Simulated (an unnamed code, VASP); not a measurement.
**Ta2Ti8N8O5 (amorphous Ta2O5 against TiN(100), 5.6 A): VASP beside the unnamed code**

Aim: how closely do two programs agree when they are given the same cell, functional and k mesh? Of the first pair: The structure shown is the start of the unnamed-code relaxation below; VASP solves that cell, so the two are compared at the walk's first step.

Main program and level: unnamed code; plane waves, with VASP 6.6.1 beside it; PBE.

**1. Set-up**

The cell holds 92 atoms: 32 Ti, 32 N, 8 Ta and 20 O. Its edges and angles: a = 8.500 Å, b = 8.500 Å, c = 14.221 Å, α = 90.0°, β = 90.0°, γ = 90.0°. It derives from TiN (4 planes of rocksalt TiN(100)). A slab of 4 planes of rocksalt TiN(100) (starting lattice constant a = 4.25 A), 8.50 x 8.50 A in plane. 28 atoms (8 Ta, 20 O) packed at random between the slab and its periodic image at 7.2 g/cm^3 (a layer of 5.6 A) and pushed apart as soft spheres. Langevin MD at fixed cell with the MACE-MP-0b2 small potential (Batatia et al., arXiv:2401.00096), steps of 2 fs: 0.84 ps at 3200 K with the crystal held, 3200 to 1100 K in 2.4 ps with the crystal held, 1100 to 300 K in 1.2 ps with its inner planes held; soft walls kept the melt out of the crystal while it was held. Then all atoms and the cell's height relaxed. The structure's axis is c.

**2. The unnamed code: relaxation, PBE**

The unnamed code runs on its default PAW (the set named soft_2) files.

The two programs are compared at the cell with which this relaxation starts, whose forces are those of its first step.

input.yaml reads:

```yaml
crystal:
  lattice:
    - [8.5, 0.0, 0.0]
    - [0.0, 8.5, 0.0]
    - [0.0, 0.0, 14.22144]
  atoms:
    - { symbol: Ti, position: [0.99862, 0.9984, 0.20615] }
    - { symbol: "N", position: [0.24861, 0.99892, 0.20356] }
    - { symbol: Ti, position: [0.99148, 0.25902, 0.06936] }
    - { symbol: "N", position: [0.24638, 0.24995, 0.06009] }
    - { symbol: Ti, position: [0.24072, 0.00654, 0.06066] }
    - { symbol: "N", position: [0.99506, 0.00038, 0.0514] }
    - { symbol: Ti, position: [0.24883, 0.2489, 0.20691] }
    - { symbol: "N", position: [0.99799, 0.24937, 0.2104] }
    - { symbol: Ti, position: [0.01295, 0.00438, 0.49906] }
    - { symbol: "N", position: [0.25321, 0.99711, 0.50371] }
    - { symbol: Ti, position: [0.99932, 0.24877, 0.35655] }
    - { symbol: "N", position: [0.2512, 0.24787, 0.35541] }
    - { symbol: Ti, position: [0.25201, 0.99658, 0.35191] }
    - { symbol: "N", position: [0.0, 0.998, 0.35511] }
    - { symbol: Ti, position: [0.25487, 0.24721, 0.49387] }
    - { symbol: "N", position: [0.00601, 0.24939, 0.50417] }
    - { symbol: Ti, position: [0.99946, 0.50195, 0.21077] }
    - { symbol: "N", position: [0.24799, 0.49983, 0.20535] }
    - { symbol: Ti, position: [0.98977, 0.74401, 0.0631] }
    - { symbol: "N", position: [0.24765, 0.7468, 0.04884] }
    - { symbol: Ti, position: [0.24366, 0.49481, 0.06216] }
    - { symbol: "N", position: [0.99367, 0.50201, 0.0614] }
    - { symbol: Ti, position: [0.24841, 0.74982, 0.20237] }
    - { symbol: "N", position: [0.99885, 0.75056, 0.20747] }
    - { symbol: Ti, position: [0.01229, 0.49368, 0.50255] }
    - { symbol: "N", position: [0.25441, 0.49656, 0.50611] }
    - { symbol: Ti, position: [0.99993, 0.74925, 0.35844] }
    - { symbol: "N", position: [0.25054, 0.74808, 0.3539] }
    - { symbol: Ti, position: [0.25201, 0.49922, 0.3548] }
    - { symbol: "N", position: [9.0e-05, 0.50004, 0.35856] }
    - { symbol: Ti, position: [0.25696, 0.74682, 0.49371] }
    - { symbol: "N", position: [0.0092, 0.75235, 0.51172] }
    - { symbol: Ti, position: [0.49756, 0.9994, 0.20392] }
    - { symbol: "N", position: [0.74779, 4.0e-05, 0.20884] }
    - { symbol: Ti, position: [0.49654, 0.26292, 0.06082] }
    - { symbol: "N", position: [0.74394, 0.25381, 0.0624] }
    - { symbol: Ti, position: [0.74985, 0.00383, 0.06652] }
    - { symbol: "N", position: [0.49674, 0.00411, 0.04894] }
    - { symbol: Ti, position: [0.7464, 0.24878, 0.2102] }
    - { symbol: "N", position: [0.49725, 0.24975, 0.20512] }
    - { symbol: Ti, position: [0.49488, 0.99553, 0.50811] }
    - { symbol: "N", position: [0.75212, 0.99734, 0.51229] }
    - { symbol: Ti, position: [0.50212, 0.24661, 0.35487] }
    - { symbol: "N", position: [0.75051, 0.24833, 0.35894] }
    - { symbol: Ti, position: [0.74957, 0.99732, 0.35903] }
    - { symbol: "N", position: [0.50144, 0.99668, 0.3555] }
    - { symbol: Ti, position: [0.75181, 0.24805, 0.50133] }
    - { symbol: "N", position: [0.50131, 0.24236, 0.50273] }
    - { symbol: Ti, position: [0.49646, 0.5006, 0.20776] }
    - { symbol: "N", position: [0.74789, 0.49991, 0.21102] }
    - { symbol: Ti, position: [0.50244, 0.74326, 0.06092] }
    - { symbol: "N", position: [0.746, 0.74929, 0.05884] }
    - { symbol: Ti, position: [0.74663, 0.50062, 0.0719] }
    - { symbol: "N", position: [0.49764, 0.50339, 0.05657] }
    - { symbol: Ti, position: [0.7481, 0.75122, 0.20895] }
    - { symbol: "N", position: [0.49756, 0.75029, 0.20362] }
    - { symbol: Ti, position: [0.49654, 0.48955, 0.50785] }
    - { symbol: "N", position: [0.75352, 0.49544, 0.51523] }
    - { symbol: Ti, position: [0.50156, 0.74705, 0.35376] }
    - { symbol: "N", position: [0.75072, 0.74766, 0.35897] }
    - { symbol: Ti, position: [0.74981, 0.49846, 0.36086] }
    - { symbol: "N", position: [0.50166, 0.49631, 0.35876] }
    - { symbol: Ti, position: [0.74051, 0.74431, 0.50168] }
    - { symbol: "N", position: [0.50134, 0.74111, 0.50307] }
    - { symbol: Ta, position: [0.24007, 0.73692, 0.89138] }
    - { symbol: Ta, position: [0.00735, 0.76891, 0.66789] }
    - { symbol: Ta, position: [0.50235, 0.32603, 0.77449] }
    - { symbol: Ta, position: [0.76093, 0.48716, 0.6766] }
    - { symbol: Ta, position: [0.51005, 0.01721, 0.90531] }
    - { symbol: Ta, position: [0.09241, 0.34044, 0.82769] }
    - { symbol: Ta, position: [0.97373, 0.00498, 0.88999] }
    - { symbol: Ta, position: [0.74097, 0.01384, 0.67059] }
    - { symbol: O, position: [0.17632, 0.7476, 0.75866] }
    - { symbol: O, position: [0.46866, 0.2504, 0.9095] }
    - { symbol: O, position: [0.59934, 0.11421, 0.77881] }
    - { symbol: O, position: [0.74251, 0.00914, 0.92169] }
    - { symbol: O, position: [0.46861, 0.78611, 0.89698] }
    - { symbol: O, position: [0.53133, 0.9647, 0.63881] }
    - { symbol: O, position: [0.06547, 0.12847, 0.78579] }
    - { symbol: O, position: [0.98669, 0.98837, 0.63331] }
    - { symbol: O, position: [0.99538, 0.53858, 0.63808] }
    - { symbol: O, position: [0.53038, 0.44404, 0.64749] }
    - { symbol: O, position: [0.77327, 0.24474, 0.65032] }
    - { symbol: O, position: [0.86424, 0.90019, 0.77481] }
    - { symbol: O, position: [0.28473, 0.35443, 0.75217] }
    - { symbol: O, position: [0.6375, 0.49001, 0.80339] }
    - { symbol: O, position: [0.76095, 0.72634, 0.65073] }
    - { symbol: O, position: [0.24415, 0.98606, 0.91159] }
    - { symbol: O, position: [0.99323, 0.23732, 0.93349] }
    - { symbol: O, position: [0.21139, 0.50899, 0.90948] }
    - { symbol: O, position: [0.01291, 0.77847, 0.91865] }
    - { symbol: O, position: [0.91599, 0.437, 0.78362] }
kpoints:
  mp_grid: { grid: [2, 2, 1] }
hamiltonian:
  xc: pbe
scf:
  occupations: { method: fermi_dirac, width: 0.1 }
output:
  forces: true
relax:
  f_tol: 0.08
  max_steps: 90
  cell: { fix: [a, b, alpha, beta, gamma] }
```

Launch:

```
> dft run input.yaml --threads 4 --pin off --max-ram 8192MiB --backend cpu --events-out ev --progress --plain --runs-dir out
```

Numbers of over 12 decimals in the logs are rounded to 6 here.

The program printed:

```text
Engine: dft, aarch64-unknown-linux-gnu
Pseudopotentials: kind: paw
Pseudopotential: Ti, paw, valence charge 12, recommended cutoff 420 eV (normal), Ti.paw
Pseudopotential: N, paw, valence charge 5, recommended cutoff 420 eV (normal), N.paw
Pseudopotential: Ta, paw, valence charge 13, recommended cutoff 420 eV (normal), Ta.paw
Pseudopotential: O, paw, valence charge 6, recommended cutoff 420 eV (normal), O.paw
Functional definition: PBE
  parameter kappa = 0.804
  parameter beta = 0.066725
  exchange = pbe_x(kappa = kappa, mu = beta*pi^2/3)
  correlation = pbe_c(beta = beta)
Crystal: 92 atoms, lattice volume = 1027.499 Å³
Basis set: ecut = 420 eV, 20039 PW (Γ), exchange–correlation on 120×120×192 points (8 copies of the dense FFT grid, shifted against one another)
Bands: 476, of which v1, the nominal top of the filled ones, is band 384 counted from 1 (383 counted from 0)
Symmetry: 1 space group operations
Space group: P1 (ITA 1), of the structure as read, at distance tolerance 1.0e-4 Å
k-points: 4
Non-local potential: Ti, projectors of the file, l = 0: 3, l = 1: 2, l = 2: 3, l = 3: 1
Non-local potential: N, projectors of the file, l = 0: 2, l = 1: 2, l = 2: 1
Non-local potential: Ta, projectors of the file, l = 0: 3, l = 1: 2, l = 2: 2, l = 3: 1
Non-local potential: O, projectors of the file, l = 0: 2, l = 1: 2, l = 2: 1
PAW form: soft (Blöchl's): semilocal exchange-correlation on the pseudo side does not see the compensation charge
PAW one-centre angular grid: Ti, 590 points (default); XC on 64 Gauss nodes
PAW one-centre angular grid: N, 110 points (default); XC on 64 Gauss nodes
PAW one-centre angular grid: Ta, 590 points (default); XC on 64 Gauss nodes
PAW one-centre angular grid: O, 110 points (default); XC on 64 Gauss nodes
Initial density: superposition of atomic densities (neutral atoms: chi_scale 0, normalization atom), corrected by the library's trained network
Initial wavefunctions: pseudopotential atomic-orbital guess
Functional: x = pbe(κ = 0.804, μ = 0.219515), c = pbe(β = 0.066725)
SCF iter   1: F=—  HF=-183212.526853 eV  |F-HF|=—  |Δ(HF+E_count)|=         —  Δρ=8.14e-3  dr2=1.78e0  ethr=1.77e-3  ⟨swp⟩=5.5  Hψ=7251  notcnv=0
preconditioner: auto → LDOS  [metal: Δε(μ)=0.028 eV  Ē_g=9.095 eV  σ=0.100 eV  W_gap=0.07  n_scr=302 (ndim 8)  ℏωp=24.5 eV  f_vac=0.084  D(μ)=32.00/eV (n_scr^D=222)  β→1.0]
SCF iter   2: F=—  HF=-183212.465560 eV  |F-HF|=—  |Δ(HF+E_count)|=   6.13e-2  Δρ=5.27e-3  dr2=3.21e-1  ethr=2.32e-4  ⟨swp⟩=2.0  Hψ=3427  notcnv=0
SCF iter   3: F=—  HF=-183212.430073 eV  |F-HF|=—  |Δ(HF+E_count)|=   3.55e-2  Δρ=3.27e-3  dr2=1.04e-1  ethr=4.18e-5  ⟨swp⟩=2.2  Hψ=2809  notcnv=0
SCF iter   4: F=—  HF=-183212.409332 eV  |F-HF|=—  |Δ(HF+E_count)|=   2.07e-2  Δρ=5.42e-4  dr2=4.86e-3  ethr=1.36e-5  ⟨swp⟩=2.0  Hψ=2767  notcnv=0
SCF iter   5: F=—  HF=-183212.408972 eV  |F-HF|=—  |Δ(HF+E_count)|=   3.60e-4  Δρ=2.63e-4  dr2=1.10e-3  ethr=6.33e-7  ⟨swp⟩=2.0  Hψ=2810  notcnv=0
SCF iter   6: F=—  HF=-183212.408914 eV  |F-HF|=—  |Δ(HF+E_count)|=   5.77e-5  Δρ=8.97e-5  dr2=1.31e-4  ethr=1.44e-7  ⟨swp⟩=2.2  Hψ=2812  notcnv=0
SCF iter   7: F=—  HF=-183212.408911 eV  |F-HF|=—  |Δ(HF+E_count)|=   3.08e-6  Δρ=3.79e-5  dr2=2.22e-5  ethr=1.71e-8  ⟨swp⟩=2.0  Hψ=2873  notcnv=0
SCF iter   8: F=—  HF=-183212.407045 eV  |F-HF|=—  |Δ(HF+E_count)|=   1.87e-3  Δρ=2.30e-5  dr2=6.43e-6  ethr=2.89e-9  ⟨swp⟩=2.8  Hψ=3532  notcnv=0
SCF iter   9: F=—  HF=-183212.407046 eV  |F-HF|=—  |Δ(HF+E_count)|=   4.91e-7  Δρ=8.75e-6  dr2=1.03e-6  ethr=8.37e-10  ⟨swp⟩=2.0  Hψ=2798  notcnv=0
SCF iter  10: F=—  HF=-183212.407046 eV  |F-HF|=—  |Δ(HF+E_count)|=   3.14e-8  Δρ=3.78e-6  dr2=1.83e-7  ethr=1.34e-10  ⟨swp⟩=2.0  Hψ=2973  notcnv=0
SCF iter  11: F=-183212.407046 eV  HF=-183212.407046 eV  |F-HF|=2.48e-8  |Δ(HF+E_count)|=   1.14e-9  Δρ=1.78e-6  dr2=4.25e-8  ethr=1.30e-11  ⟨swp⟩=5.0  Hψ=6141  notcnv=0
SCF 1 converged in 11 iterations: F = -183212.407046 eV  dr2 = 4.25e-8
  greatest PAW one-centre occupation: 1.000 electrons in one spin orbital (limit 2), on the Ta atom at site 69 (counted from 0), in its partial waves of l = 0
relax step   1: F+E_penalty+E_count = -183212.40704579 eV  Δ(F+E_penalty+E_count) = +0.000e0 eV  max|allowed force component| = 8.331e-1 eV/Å  Δτ_max = 0.0000 Å  P = -1.129 GPa  Ω = 1027.499 Å³  fix = [a, b, alpha, beta, gamma]  reactions: a -2.691, b -2.729 GPa; alpha -1.343, beta +1.718, gamma +0.595 GPa/rad  (11 SCF iters, dr2 threshold 1.00e-7 eV, accepted)
Crystal: 92 atoms, lattice volume = 1034.496 Å³
Basis set: ecut = 420 eV, 20151 PW (Γ), exchange–correlation on 120×120×192 points (8 copies of the dense FFT grid, shifted against one another)
Initial density: handed on by an earlier stage of this run
Initial wavefunctions: those handed on with the density
iter 1 solved again at ethr=2.52e-4 eV; its pass at ethr=3.10e-3 eV (dr2=1.93e0 eV) is discarded
[...]
atom  82  O     -0.00358384    -0.01045822     0.01731519
  atom  83  O     -0.00187803     0.01714916    -0.00498745
  atom  84  O      0.01268356    -0.00046754     0.01893849
  atom  85  O     -0.02446070     0.00161530     0.01380689
  atom  86  O      0.01348118     0.02621519     0.01311897
  atom  87  O      0.01102491    -0.00542954    -0.01071063
  atom  88  O     -0.00479845     0.00624116    -0.00087874
  atom  89  O      0.00611768    -0.00139699    -0.00488928
  atom  90  O     -0.00256359    -0.01122351     0.00285940
  atom  91  O     -0.01017605     0.00579098     0.00235875
  atom  92  O      0.02177122    -0.01255480     0.01828479
  max |Σ_I F_I| component: 3.03e-5 eV/Å
--- Stress (GPa, compression-positive) ---
       -2.187043      -0.406787      -2.145476
       -0.406787      -2.617064       1.593093
       -2.145476       1.593093      -0.007176
  P = ⅓ Tr σ = -1.6038 GPa (-16.038 kbar)
--- Relaxed structure (11 steps of the walk, 9 accepted, 2 SCFs on fresh bases) ---
  F+E_penalty+E_count = -183213.12169968 eV   max|allowed force component| = 4.101e-2 eV/Å   (the final SCF, on the basis selected at the relaxed cell)
  cell:  # Å, volume = 1037.9914 Å³
    - [8.5, 0, 0]
    - [0, 8.5, 0]
    - [0, 0, 14.366663]
  atoms:
    - { symbol: Ti, position: [0.997841, 0.998765, 0.209137] }
    - { symbol: N, position: [0.247781, 0.999411, 0.203044] }
    - { symbol: Ti, position: [0.988765, 0.259014, 0.068913] }
    - { symbol: N, position: [0.244500, 0.251149, 0.064278] }
    - { symbol: Ti, position: [0.236640, 0.013712, 0.061027] }
    - { symbol: N, position: [0.995314, 0.00231705, 0.057985] }
    - { symbol: Ti, position: [0.249176, 0.248118, 0.211049] }
    - { symbol: N, position: [0.996919, 0.249846, 0.209004] }
    - { symbol: Ti, position: [0.017842, 0.00836858, 0.496882] }
    - { symbol: N, position: [0.255240, 0.996318, 0.500676] }
    - { symbol: Ti, position: [0.996353, 0.248671, 0.352631] }
    - { symbol: N, position: [0.251744, 0.247232, 0.355634] }
    - { symbol: Ti, position: [0.254208, 0.994102, 0.348685] }
    - { symbol: N, position: [0.00130505, 0.997873, 0.355845] }
    - { symbol: Ti, position: [0.255014, 0.245502, 0.491022] }
    - { symbol: N, position: [0.00766004, 0.247985, 0.501028] }
    - { symbol: Ti, position: [0.999754, 0.500667, 0.212955] }
    - { symbol: N, position: [0.247501, 0.499364, 0.205058] }
    - { symbol: Ti, position: [0.984308, 0.742536, 0.063103] }
    - { symbol: N, position: [0.248105, 0.746791, 0.049397] }
    - { symbol: Ti, position: [0.240071, 0.491757, 0.063819] }
    - { symbol: N, position: [0.991754, 0.502041, 0.063788] }
    - { symbol: Ti, position: [0.246794, 0.749888, 0.205757] }
    - { symbol: N, position: [0.997446, 0.749662, 0.208110] }
    - { symbol: Ti, position: [0.018189, 0.488143, 0.500171] }
    - { symbol: N, position: [0.255983, 0.495522, 0.503409] }
    - { symbol: Ti, position: [0.999361, 0.748229, 0.357769] }
    - { symbol: N, position: [0.251404, 0.747256, 0.353984] }
    - { symbol: Ti, position: [0.253508, 0.500218, 0.350875] }
    - { symbol: N, position: [0.00179158, 0.498673, 0.359070] }
    - { symbol: Ti, position: [0.260058, 0.746170, 0.493419] }
    - { symbol: N, position: [0.00585794, 0.750163, 0.508401] }
    - { symbol: Ti, position: [0.497835, 1.000033, 0.201102] }
    - { symbol: N, position: [0.748491, -0.000483108, 0.210998] }
    - { symbol: Ti, position: [0.498442, 0.265627, 0.062884] }
    - { symbol: N, position: [0.742980, 0.254120, 0.066860] }
    - { symbol: Ti, position: [0.750152, 0.00527437, 0.067200] }
    - { symbol: N, position: [0.494917, 0.00269034, 0.051134] }
    - { symbol: Ti, position: [0.745703, 0.246762, 0.214068] }
    - { symbol: N, position: [0.497457, 0.249697, 0.205995] }
    - { symbol: Ti, position: [0.491922, 0.997430, 0.507937] }
    - { symbol: N, position: [0.753357, 0.995119, 0.510926] }
    - { symbol: Ti, position: [0.505461, 0.245357, 0.352400] }
    - { symbol: N, position: [0.750840, 0.247115, 0.359505] }
    - { symbol: Ti, position: [0.748156, 0.995991, 0.357630] }
    - { symbol: N, position: [0.501477, 0.996166, 0.355608] }
    - { symbol: Ti, position: [0.754040, 0.247247, 0.502164] }
    - { symbol: N, position: [0.501634, 0.241193, 0.498420] }
    - { symbol: Ti, position: [0.495691, 0.498591, 0.209739] }
    - { symbol: N, position: [0.747502, 0.499569, 0.210607] }
    - { symbol: Ti, position: [0.506924, 0.737431, 0.062906] }
    - { symbol: N, position: [0.745332, 0.748808, 0.062697] }
    - { symbol: Ti, position: [0.747884, 0.498708, 0.073174] }
    - { symbol: N, position: [0.497396, 0.502618, 0.058841] }
    - { symbol: Ti, position: [0.748534, 0.752223, 0.212950] }
    - { symbol: N, position: [0.498313, 0.748987, 0.204213] }
    - { symbol: Ti, position: [0.492246, 0.487568, 0.507980] }
    - { symbol: N, position: [0.753698, 0.495414, 0.512647] }
    - { symbol: Ti, position: [0.503517, 0.746660, 0.352370] }
    - { symbol: N, position: [0.750327, 0.747327, 0.359143] }
    - { symbol: Ti, position: [0.749346, 0.498315, 0.358372] }
    - { symbol: N, position: [0.501086, 0.495923, 0.359684] }
    - { symbol: Ti, position: [0.747873, 0.740691, 0.502432] }
    - { symbol: N, position: [0.500167, 0.740834, 0.498946] }
    - { symbol: Ta, position: [0.231993, 0.738986, 0.899386] }
    - { symbol: Ta, position: [0.0075289, 0.762222, 0.667356] }
    - { symbol: Ta, position: [0.501589, 0.322970, 0.778218] }
    - { symbol: Ta, position: [0.763654, 0.479935, 0.671343] }
    - { symbol: Ta, position: [0.524994, 0.018607, 0.910470] }
    - { symbol: Ta, position: [0.092195, 0.348069, 0.827136] }
    - { symbol: Ta, position: [0.979913, 0.010148, 0.881920] }
    - { symbol: Ta, position: [0.743670, 0.013879, 0.665376] }
    - { symbol: O, position: [0.168496, 0.746239, 0.764158] }
    - { symbol: O, position: [0.466906, 0.249546, 0.910969] }
    - { symbol: O, position: [0.592604, 0.110206, 0.777124] }
    - { symbol: O, position: [0.751900, 0.015606, 0.923801] }
    - { symbol: O, position: [0.460031, 0.797526, 0.894293] }
    - { symbol: O, position: [0.531355, 0.969986, 0.635574] }
    - { symbol: O, position: [0.067286, 0.136882, 0.781208] }
    - { symbol: O, position: [0.985727, 0.981615, 0.630117] }
    - { symbol: O, position: [0.995463, 0.533073, 0.634780] }
    - { symbol: O, position: [0.534434, 0.439755, 0.646531] }
    - { symbol: O, position: [0.776720, 0.241802, 0.655300] }
    - { symbol: O, position: [0.867535, 0.909531, 0.773790] }
    - { symbol: O, position: [0.285014, 0.357984, 0.753519] }
    - { symbol: O, position: [0.642576, 0.482986, 0.800323] }
    - { symbol: O, position: [0.766554, 0.729739, 0.651519] }
    - { symbol: O, position: [0.224150, 0.986992, 0.912739] }
    - { symbol: O, position: [0.989910, 0.237307, 0.930525] }
    - { symbol: O, position: [0.206728, 0.508951, 0.910836] }
    - { symbol: O, position: [0.00394574, 0.783508, 0.921028] }
    - { symbol: O, position: [0.921507, 0.452050, 0.783404] }
```

The job ended after 17 min (4 threads of Arm Neoverse V1, shared host; peak memory 5.7 GiB).

Reading the cycles: dr2 is the Hartree energy of the density residual (eV), the measure of convergence; HF is the Harris–Foulkes estimate of the energy, which meets the free energy F at convergence.

(Continued in part 2 of 2.)

[Lines on the potential files, build, host, timing and source positions are cut from VASP's logs without a mark.]

[Logs are printed without paths, hosts, clocks, repeated set-up lines and the standing remarks that a program may print on its own settings, such as how far it seeks lower states.]

[Hosts, paths, dates, database ids (printed as entryN), source tags and the programs' standing remarks are cut or masked in the printed files.]

[VASP runs that did not converge can be left out without a line of their own.]
